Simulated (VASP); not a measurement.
# NaF, GW0, energies updated in G on PBE: which settings are enough?

NaF, Fm-3m (no. 225), 2 atoms in the cell. PBE, GW; PAW potentials Na_sv_GW, F_GW (PBE set). VASP 6.6.1.

Wanted: quasiparticle gap at the zone centre within 0.1 eV; correction of the gap between the band edges on the mesh within 0.1 eV.

GW scheme: evGW0; Orbital cutoff (eV): 600; Frequency points: 48.

Correction of the gap between the band edges on the mesh: the quasiparticle gap less the starting one, each between the band edges on the mesh, wherever they lie.

POSCAR:
```
NaF
1.0
    0.0000000000      2.3200000000      2.3200000000
    2.3200000000      0.0000000000      2.3200000000
    2.3200000000      2.3200000000      0.0000000000
Na F
1 1
Direct
    0.0000000000      0.0000000000      0.0000000000
    0.5000000000      0.5000000000      0.5000000000
```

The series start from Iterations: 4; Levels updated: filled + 8; Response cutoff (eV): 130; Band count (at most all that the basis holds): filled + 0.8 x plane waves under ENCUTGW; k mesh: 2 2 2. Each series keeps the choices made before it, and each single choice may use up half of a tolerance. Times cover all steps of a run.

## Iterations

| Iterations | Quasiparticle gap at the zone centre (eV) | Correction of the gap between the band edges on the mesh (eV) | Time (s) |
|---|---|---|---|
| 1 | 10.23 | 4.03 | 4.8 |
| 2 | 10.91 | 4.72 | 5.3 |
| 3 | 11.04 | 4.84 | 5.8 |
| 4 | 11.06 | 4.86 | 6.0 |
| 6 (reference) | 11.07 | 4.87 | 6.9 |

Chosen: 3, the loosest value from which every tighter one stays within half of the tolerance.

## Levels updated

| Levels updated | Quasiparticle gap at the zone centre (eV) | Correction of the gap between the band edges on the mesh (eV) | Time (s) |
|---|---|---|---|
| filled + 2 | 11.03 | 4.83 | 5.4 |
| filled + 4 | 11.03 | 4.83 | 5.4 |
| filled + 8 | 11.04 | 4.84 | 5.8 |
| filled + 16 | 11.04 | 4.84 | 5.8 |
| filled + 32 (reference) | 11.02 | 4.82 | 6.8 |

Chosen: filled + 2.

## Response cutoff (eV)

| Response cutoff (eV) | Quasiparticle gap at the zone centre (eV) | Correction of the gap between the band edges on the mesh (eV) | Time (s) |
|---|---|---|---|
| 50 | 11.65 | 5.45 | 4.7 |
| 100 | 11.03 | 4.83 | 5.3 |
| 130 | 11.03 | 4.83 | 5.4 |
| 150 | 11.07 | 4.87 | 5.9 |
| 200 (reference) | 11.19 | 4.99 | 7.2 |

Chosen: 200; the next looser run is off by more than half of the tolerance, so convergence isn't shown beyond this value.

## Band count (at most all that the basis holds)

| Band count (at most all that the basis holds) | Quasiparticle gap at the zone centre (eV) | Correction of the gap between the band edges on the mesh (eV) | Time (s) |
|---|---|---|---|
| filled + 0.15 x plane waves under ENCUTGW | 11.02 | 4.82 | 5.9 |
| filled + 0.4 x plane waves under ENCUTGW | 11.08 | 4.88 | 6.5 |
| filled + 0.8 x plane waves under ENCUTGW | 11.19 | 4.99 | 7.2 |
| filled + 1.5 x plane waves under ENCUTGW | 11.23 | 5.03 | 8.9 |
| filled + 2.0 x plane waves under ENCUTGW (reference) | 11.24 | 5.04 | 9.8 |

Chosen: filled + 0.8 x plane waves under ENCUTGW.

## k mesh

| k mesh | Quasiparticle gap at the zone centre (eV) | Correction of the gap between the band edges on the mesh (eV) | Time (s) |
|---|---|---|---|
| 2 2 2 | 11.19 | 4.99 | 7.2 |
| 3 3 3 | 11.39 | 5.10 | 14 |
| 4 4 4 (reference) | 11.37 | 5.07 | 43 |

Chosen: 3 3 3.

A joint check of all choices isn't shown.

## The input

INCAR.step1:
```
SYSTEM = NaF
PREC = Accurate
ENCUT = 600
ISMEAR = 0
SIGMA = 0.05
LASPH = .TRUE.
LREAL = .FALSE.
GGA = PE
ALGO = Normal
EDIFF = 1E-8
NELM = 150
LWAVE = .TRUE.
LCHARG = .FALSE.
```

INCAR.step2, as INCAR.step1 but for:
```
- ALGO = Normal
- NELM = 150
+ ALGO = Exact
+ NELM = 1
+ ISTART = 1
+ NBANDS = 136
+ LOPTICS = .TRUE.
```

INCAR.step3:
```
SYSTEM = NaF
PREC = Accurate
ENCUT = 600
ISMEAR = 0
SIGMA = 0.05
LASPH = .TRUE.
LREAL = .FALSE.
GGA = PE
ALGO = EVGW0
NBANDS = 136
NBANDSGW = 10
ENCUTGW = 200
NOMEGA = 48
PRECFOCK = Fast
ISTART = 1
LWAVE = .FALSE.
LCHARG = .FALSE.
NELMGW = 3
```

KPOINTS:
```
Automatic mesh
0
Gamma
  3 3 3
  0 0 0
```

Commands (each step's output is kept before the next begins):
```
cat potpaw_PBE.64/Na_sv_GW/POTCAR potpaw_PBE.64/F_GW/POTCAR > POTCAR
cp INCAR.step1 INCAR
mpirun -np 4 vasp_std > vasp.out
cp INCAR.step2 INCAR
mpirun -np 4 vasp_std > vasp.out
cp INCAR.step3 INCAR
mpirun -np 4 vasp_std > vasp.out
```

Limits: odd meshes miss points of the zone boundary, so the band edges on them can be other ones than on even meshes; the gap still moves by 0.10 eV in the last iteration.

The chosen input took VASP 6.6.1 14 s on 4 cores (Intel Xeon 6975P-C (Granite Rapids)), a shared host.

## An input that fails: NBANDS above the file's

It runs to its end, but against the unchanged starting input it is off by 3.55 eV in the quasiparticle gap at the zone centre, 3.55 eV in the correction of the gap between the band edges on the mesh.

Changes against the starting input:
```
(step 3)
- NBANDS = 72
+ NBANDS = 108
```
